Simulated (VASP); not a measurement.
# ZrZnF6 (Fm-3m) in VASP: single point with r2SCAN

Aim: the single point of ZrZnF6 with r2SCAN.

Program: VASP 6.6.1. These are calculated values, not measurements. Logs are shortened: lines on timing, memory, paths and dates and some standing lists are left out, and cuts for length are marked.

### 1 The structure

The structure is cubic, space group Fm-3m (No. 225). The conventional cell has a = 8.055 Å, b = 8.055 Å, c = 8.055 Å, α = 90.00°, β = 90.00°, γ = 90.00°. Zr (site symmetry m-3m) is surrounded by 6 F at 2.01 Å. Zn (site symmetry m-3m) has 6 F at 2.02 Å as nearest neighbours. F (site symmetry 4mm) is surrounded by 1 Zr at 2.01 Å and 1 Zn at 2.02 Å.

The cell comes from a database or a generator and needn't be the stable form of this composition.

### 2 Single point, r2SCAN

POSCAR reads:

```
ZrZnF6
1.0
    0.0000000000      4.0273009737      4.0273009737
    4.0273009737      0.0000000000      4.0273009737
    4.0273009737      4.0273009737      0.0000000000
Zr Zn F
1 1 6
Direct
    0.0000000000      0.0000000000      0.0000000000
    0.5000000000      0.5000000000      0.5000000000
    0.7502114295      0.2497885705      0.2497885705
    0.2497885705      0.7502114295      0.7502114295
    0.2497885705      0.7502114295      0.2497885705
    0.7502114295      0.2497885705      0.7502114295
    0.2497885705      0.2497885705      0.7502114295
    0.7502114295      0.7502114295      0.2497885705
```

INCAR.step1 reads:

```
SYSTEM = ZrZnF6
PREC     = Accurate       ! precision mode
ENCUT    = 520            ! plane-wave cutoff, eV
ISMEAR   = 0              ! smearing method
SIGMA    = 0.02           ! smearing width, eV
LREAL    = .FALSE.        ! projectors in reciprocal space
LASPH    = .TRUE.         ! aspherical terms in the spheres
NELM     = 100            ! most SCF steps
NBANDS   = 43             ! bands
GGA      = PE             ! functional
ALGO     = Normal         ! electronic algorithm
EDIFF    = 1E-4           ! SCF threshold, eV
LWAVE    = .TRUE.         ! write WAVECAR
LCHARG   = .FALSE.        ! write CHGCAR
```

INCAR.step2 reads:

```
SYSTEM = ZrZnF6
PREC     = Accurate       ! precision mode
ENCUT    = 520            ! plane-wave cutoff, eV
EDIFF    = 1E-6           ! SCF threshold, eV
ISMEAR   = 0              ! smearing method
SIGMA    = 0.02           ! smearing width, eV
LREAL    = .FALSE.        ! projectors in reciprocal space
LASPH    = .TRUE.         ! aspherical terms in the spheres
NELM     = 100            ! most SCF steps
ALGO     = Normal         ! electronic algorithm
ISIF     = 2              ! what is computed and relaxed
LWAVE    = .FALSE.        ! write WAVECAR
LCHARG   = .FALSE.        ! write CHGCAR
METAGGA  = R2SCAN         ! meta-GGA
LMIXTAU  = .TRUE.       
NBANDS   = 43             ! bands
ISTART   = 1
```

KPOINTS reads:

```
Automatic mesh
0
G
  6 6 6
  0 0 0
```

Potentials or basis: VASP PAW PBE potentials, release 64 (Zr_sv, Zn, F).

Launch:

```
cat potpaw_PBE.64/Zr_sv/POTCAR potpaw_PBE.64/Zn/POTCAR potpaw_PBE.64/F/POTCAR > POTCAR
cp INCAR.step1 INCAR
mpirun -np 1 vasp_std > vasp.out
cp INCAR.step2 INCAR
mpirun -np 1 vasp_std > vasp.out
```

OUTCAR:

```text
SYSTEM = ZrZnF6
   PREC = Accurate
   ENCUT = 520
   EDIFF = 1E-6
   ISMEAR = 0
   LREAL = .FALSE.
   LASPH = .TRUE.
   NELM = 100
   ISIF = 2
   METAGGA = R2SCAN
   ISTART = 1

 ion  position               nearest neighbor table
   1  0.000  0.000  0.000-   3 2.01   4 2.01   5 2.01   6 2.01   7 2.01   8 2.01
   2  0.500  0.500  0.500-   3 2.02   4 2.02   5 2.02   6 2.02   7 2.02   8 2.02
   3  0.750  0.250  0.250-   1 2.01   2 2.02
   4  0.250  0.750  0.750-   1 2.01   2 2.02
   5  0.250  0.750  0.250-   1 2.01   2 2.02
   6  0.750  0.250  0.750-   1 2.01   2 2.02
   7  0.250  0.250  0.750-   1 2.01   2 2.02
   8  0.750  0.750  0.250-   1 2.01   2 2.02

  LATTYP: Found a face centered cubic cell.
 ALAT       =     8.0546019474

  Lattice vectors:

 A1 = (   0.0000000000,   4.0273009737,   4.0273009737)
 A2 = (   4.0273009737,   0.0000000000,   4.0273009737)
 A3 = (   4.0273009737,   4.0273009737,   0.0000000000)

Analysis of symmetry for initial positions (statically):
=====================================================================
 Subroutine PRICEL returns:
 Original cell was already a primitive cell.

 Routine SETGRP: Setting up the symmetry group for a
 face centered cubic supercell.

 Subroutine GETGRP returns: Found 48 space group operations
 (whereof 48 operations were pure point group operations)
 out of a pool of 48 trial point group operations.

The static configuration has the point symmetry O_h .

Analysis of symmetry for dynamics (positions and initial velocities):
=====================================================================
 Subroutine PRICEL returns:
 Original cell was already a primitive cell.

 Routine SETGRP: Setting up the symmetry group for a
 face centered cubic supercell.

 Subroutine GETGRP returns: Found 48 space group operations
 (whereof 48 operations were pure point group operations)
 out of a pool of 48 trial point group operations.

The dynamic configuration has the point symmetry O_h .

 Subroutine INISYM returns: Found 48 space group operations
 (whereof 48 operations are pure point group operations),
 and found     1 'primitive' translations

----------------------------------------------------------------------------------------

                                     Primitive cell

  volume of cell :     130.6388

  direct lattice vectors                    reciprocal lattice vectors
     0.000000000  4.027300974  4.027300974    -0.124152628  0.124152628  0.124152628
     4.027300974  0.000000000  4.027300974     0.124152628 -0.124152628  0.124152628
     4.027300974  4.027300974  0.000000000     0.124152628  0.124152628 -0.124152628

  length of vectors
     5.695463657  5.695463657  5.695463657     0.215038660  0.215038660  0.215038660

  position of ions in fractional coordinates (direct lattice)
     0.000000000  0.000000000  0.000000000
     0.500000000  0.500000000  0.500000000
     0.750211429  0.249788571  0.249788571
     0.249788571  0.750211429  0.750211429
     0.249788571  0.750211429  0.249788571
     0.750211429  0.249788571  0.750211429
     0.249788571  0.249788571  0.750211429
     0.750211429  0.750211429  0.249788571

  ion indices of the primitive-cell ions
   primitive index   ion index
                 1           1
                 2           2
                 3           3
                 4           4
                 5           5
                 6           6
                 7           7
                 8           8

----------------------------------------------------------------------------------------

 KPOINTS: Automatic mesh

Automatic generation of k-mesh.
 Grid dimensions read from file:
 generate k-points for:    6    6    6

 Generating k-lattice:

  Cartesian coordinates                     Fractional coordinates (reciprocal lattice)
    -0.020692105  0.020692105  0.020692105     0.166666667  0.000000000  0.000000000
     0.020692105 -0.020692105  0.020692105     0.000000000  0.166666667  0.000000000
     0.020692105  0.020692105 -0.020692105     0.000000000  0.000000000  0.166666667

  Length of vectors
     0.035839777  0.035839777  0.035839777

  Shift w.r.t. Gamma in fractional coordinates (k-lattice)
     0.000000000  0.000000000  0.000000000

 Subroutine IBZKPT returns following result:
 ===========================================

 Found     16 irreducible k-points:

 Following reciprocal coordinates:
            Coordinates               Weight
  0.000000  0.000000  0.000000      1.000000
  0.166667  0.000000  0.000000      8.000000
  0.333333  0.000000  0.000000      8.000000
  0.500000  0.000000  0.000000      4.000000
  0.166667  0.166667  0.000000      6.000000
  0.333333  0.166667  0.000000     24.000000
[... 8 lines left out ...]
 -0.333333  0.333333  0.166667     24.000000
 -0.333333  0.500000  0.166667     12.000000
   k-points           NKPTS =     16   k-points in BZ     NKDIM =     16   number of bands    NBANDS=     43
   number of dos      NEDOS =    301   number of ions     NIONS =      8
   total plane-waves  NPLWV =  74088
   dimension x,y,z NGX =    42 NGY =   42 NGZ =   42
   dimension x,y,z NGXF=    84 NGYF=   84 NGZF=   84
   ions per type =               1   1   6
   NGX,Y,Z   is equivalent  to a cutoff of  12.26, 12.26, 12.26 a.u.
   NGXF,Y,Z  is equivalent  to a cutoff of  24.52, 24.52, 24.52 a.u.
 SYSTEM =  ZrZnF6
   PREC   = accura    normal or accurate (medium, high low for compatibility)
   ISTART =      1    job   : 0-new  1-cont  2-samecut
   ICHARG =      0    charge: 1-file 2-atom 10-const
   ISPIN  =      1    spin polarized calculation?
   LNONCOLLINEAR =      F non collinear calculations
   LSORBIT =      F    spin-orbit coupling
   LASPH  =      T    aspherical Exc in radial PAW
   ENCUT  =  520.0 eV  38.22 Ry    6.18 a.u.  10.59 10.59 10.59*2*pi/ulx,y,z
   NELM   =    100;   NELMIN=  2; NELMDL=  0     # of ELM steps
   EDIFF  = 0.1E-05   stopping-criterion for ELM
   LREAL  =      F    real-space projection
   EDIFFG = 0.1E-04   stopping-criterion for IOM
   NSW    =      0    number of steps for IOM
   IBRION =     -1    ionic relax: 0-MD 1-quasi-New 2-CG
   NFREE  =      0    steps in history (QN), initial steepest desc. (CG)
   ISIF   =      2    stress and relaxation
   ISYM   =      2    0-nonsym 1-usesym 2-fastsym
   POTIM  = 0.5000    time-step for ionic-motion
   TEBEG  =    0.0;   TEEND  =   0.0 temperature during run
   PSTRESS=    0.0 pullay stress
   NELECT =      66.0000    total number of electrons
   NUPDOWN=      -1.0000    fix difference up-down
   EMIN   =  10.00;   EMAX   =-10.00  energy-range for DOS
   EFERMI =   0.00;   METHOD = LEGACY
   ISMEAR =     0;   SIGMA  =   0.02  broadening in eV -4-tet -1-fermi 0-gaus
   EFERMI_NEDOS =   21; number of points for ismear=-14 and -15
   IALGO  =     38    algorithm
   IMIX   =      4    mixing-type and parameters
     AMIX     =   0.40;   BMIX     =  1.00
     AMIX_MAG =   1.60;   BMIX_MAG =  1.00
  volume/ion in A,a.u.               =      16.33       110.20
  Fermi-wavevector in a.u.,A,eV,Ry     =   1.303863  2.463944 23.130713  1.700059
  Thomas-Fermi vector in A             =   2.434837
   LORBIT       =      0    0 simple, 1 ext, 2 COOP (PROOUT), +10 PAW based schemes
   METAGGA = R2SCAN    functional components
   LHFCALC =     F    Hartree Fock is set to
   AEXX    =    0.0000 exact exchange contribution
   IVDW    =     0    specifies the selected vdW correction
   LEPSILON=     F    determine dielectric tensor
   LRPA    =     F    only Hartree local field effects (RPA)
 non-spin polarized calculation
 Gauss-broadening in eV      SIGMA  =   0.02
  energy-cutoff  :      520.00
  volume of cell :      130.64
 maximum number of plane-waves:      3545
   NGX = 21   NGY = 21   NGZ = 21

 number of electron      65.9999979 magnetization

 Free energy of the ion-electron system (eV)
  ---------------------------------------------------
  ext. energy  EPLUGINS =         0.00000000
  ---------------------------------------------------
  free energy    TOTEN  =       -78.04164402 eV

  energy without entropy =      -78.04164402  energy(sigma->0) =      -78.04164402

 E-fermi :  -2.8214     XC(G=0):  -8.7077

 val. band max:       -2.9132684736   @ k =   0.5000   0.0000   0.0000
 cond. band min:       3.8166389177   @ k =   0.5000   0.0000   0.0000
 fundamental gap:      6.7299073913
 Fermi energy:        -2.8214176508

 k-point     1 :       0.0000    0.0000    0.0000
  band No.  band energies     occupation
      1     -51.2772      2.00000
      2     -29.2260      2.00000
      3     -29.2260      2.00000
      4     -29.2260      2.00000
      5     -25.0932      2.00000
      6     -24.8199      2.00000
[... 35 lines left out ...]
     42      11.1275      0.00000
     43      11.1275      0.00000

 k-point     2 :       0.1667    0.0000    0.0000
  band No.  band energies     occupation
      1     -51.2772      2.00000
      2     -29.2305      2.00000
      3     -29.2253      2.00000
      4     -29.2253      2.00000
      5     -25.0457      2.00000
      6     -24.8357      2.00000
[... 35 lines left out ...]
     42      10.5776      0.00000
     43      11.1453      0.00000

 k-point     3 :       0.3333    0.0000    0.0000
  band No.  band energies     occupation
      1     -51.2772      2.00000
      2     -29.2393      2.00000
      3     -29.2236      2.00000
      4     -29.2236      2.00000
      5     -24.9368      2.00000
      6     -24.8651      2.00000
[... 551 lines left out ...]
      6     -24.8770      2.00000
[... 35 lines left out ...]
     42       9.3385      0.00000
     43      10.5966      0.00000

 k-point    16 :      -0.3333    0.5000    0.1667
  band No.  band energies     occupation
      1     -51.2772      2.00000
      2     -29.2296      2.00000
      3     -29.2293      2.00000
      4     -29.2285      2.00000
      5     -25.0386      2.00000
      6     -24.8555      2.00000
[... 35 lines left out ...]
     42       9.2050      0.00000
     43      10.6390      0.00000

------------------------ aborting loop because EDIFF is reached ----------------------------------------

  FORCE on cell =-STRESS in cart. coord.  units (eV):
  Direction    XX          YY          ZZ          XY          YZ          ZX
  --------------------------------------------------------------------------------------
  -------------------------------------------------------------------------------------
  Total        0.2567379      0.2567379      0.2567379      0.0000000     -0.0000000      0.0000000
  in kB        3.1486785      3.1486785      3.1486785      0.0000000     -0.0000000      0.0000000
  external PRESSURE =       3.1486785 kB  Pullay stress =       0.0000000 kB

 VOLUME and BASIS-vectors are now :
 -----------------------------------------------------------------------------
  energy-cutoff  :      520.00
  volume of cell :      130.64
      direct lattice vectors                 reciprocal lattice vectors
     0.000000000  4.027300974  4.027300974    -0.124152628  0.124152628  0.124152628
     4.027300974  0.000000000  4.027300974     0.124152628 -0.124152628  0.124152628
     4.027300974  4.027300974  0.000000000     0.124152628  0.124152628 -0.124152628

 POSITION                                       TOTAL-FORCE (eV/Angst)
 -----------------------------------------------------------------------------------
      0.00000      0.00000      0.00000        -0.000000     -0.000000     -0.000000
      4.02730      4.02730      4.02730         0.000000      0.000000     -0.000000
      2.01195      4.02730      4.02730         0.032151      0.000000      0.000000
      6.04265      4.02730      4.02730        -0.032151      0.000000      0.000000
      4.02730      2.01195      4.02730         0.000000      0.032151      0.000000
      4.02730      6.04265      4.02730         0.000000     -0.032151      0.000000
      4.02730      4.02730      2.01195         0.000000      0.000000      0.032151
      4.02730      4.02730      6.04265         0.000000      0.000000     -0.032151
 -----------------------------------------------------------------------------------
    total drift:                                0.000000      0.000000      0.000000

  FREE ENERGIE OF THE ION-ELECTRON SYSTEM (eV)
  ---------------------------------------------------
  free  energy   TOTEN  =       -78.0416440196 eV

  energy  without entropy=      -78.0416440196  energy(sigma->0) =      -78.04164402
```

Wall time 18 min (1 thread of AMD EPYC 7R13, shared host); peak memory 0.3 GiB.

What came out:

```
Free energy            : -78.0416 eV
Pressure               : 0.3 GPa
Largest force          : 0.032 eV/Å
Band gap on the k mesh : 6.73 eV, direct
```

Forces in eV/Å, atoms in the order of the input:
```
Zr   0.000  0.000  0.000
Zn   0.000  0.000  0.000
F    0.032  0.000  0.000
F   -0.032  0.000  0.000
F    0.000  0.032  0.000
F    0.000 -0.032  0.000
F    0.000  0.000  0.032
F    0.000  0.000 -0.032
```

Caveat: the PAW data sets were made with another functional, which shifts forces and pressure a little.
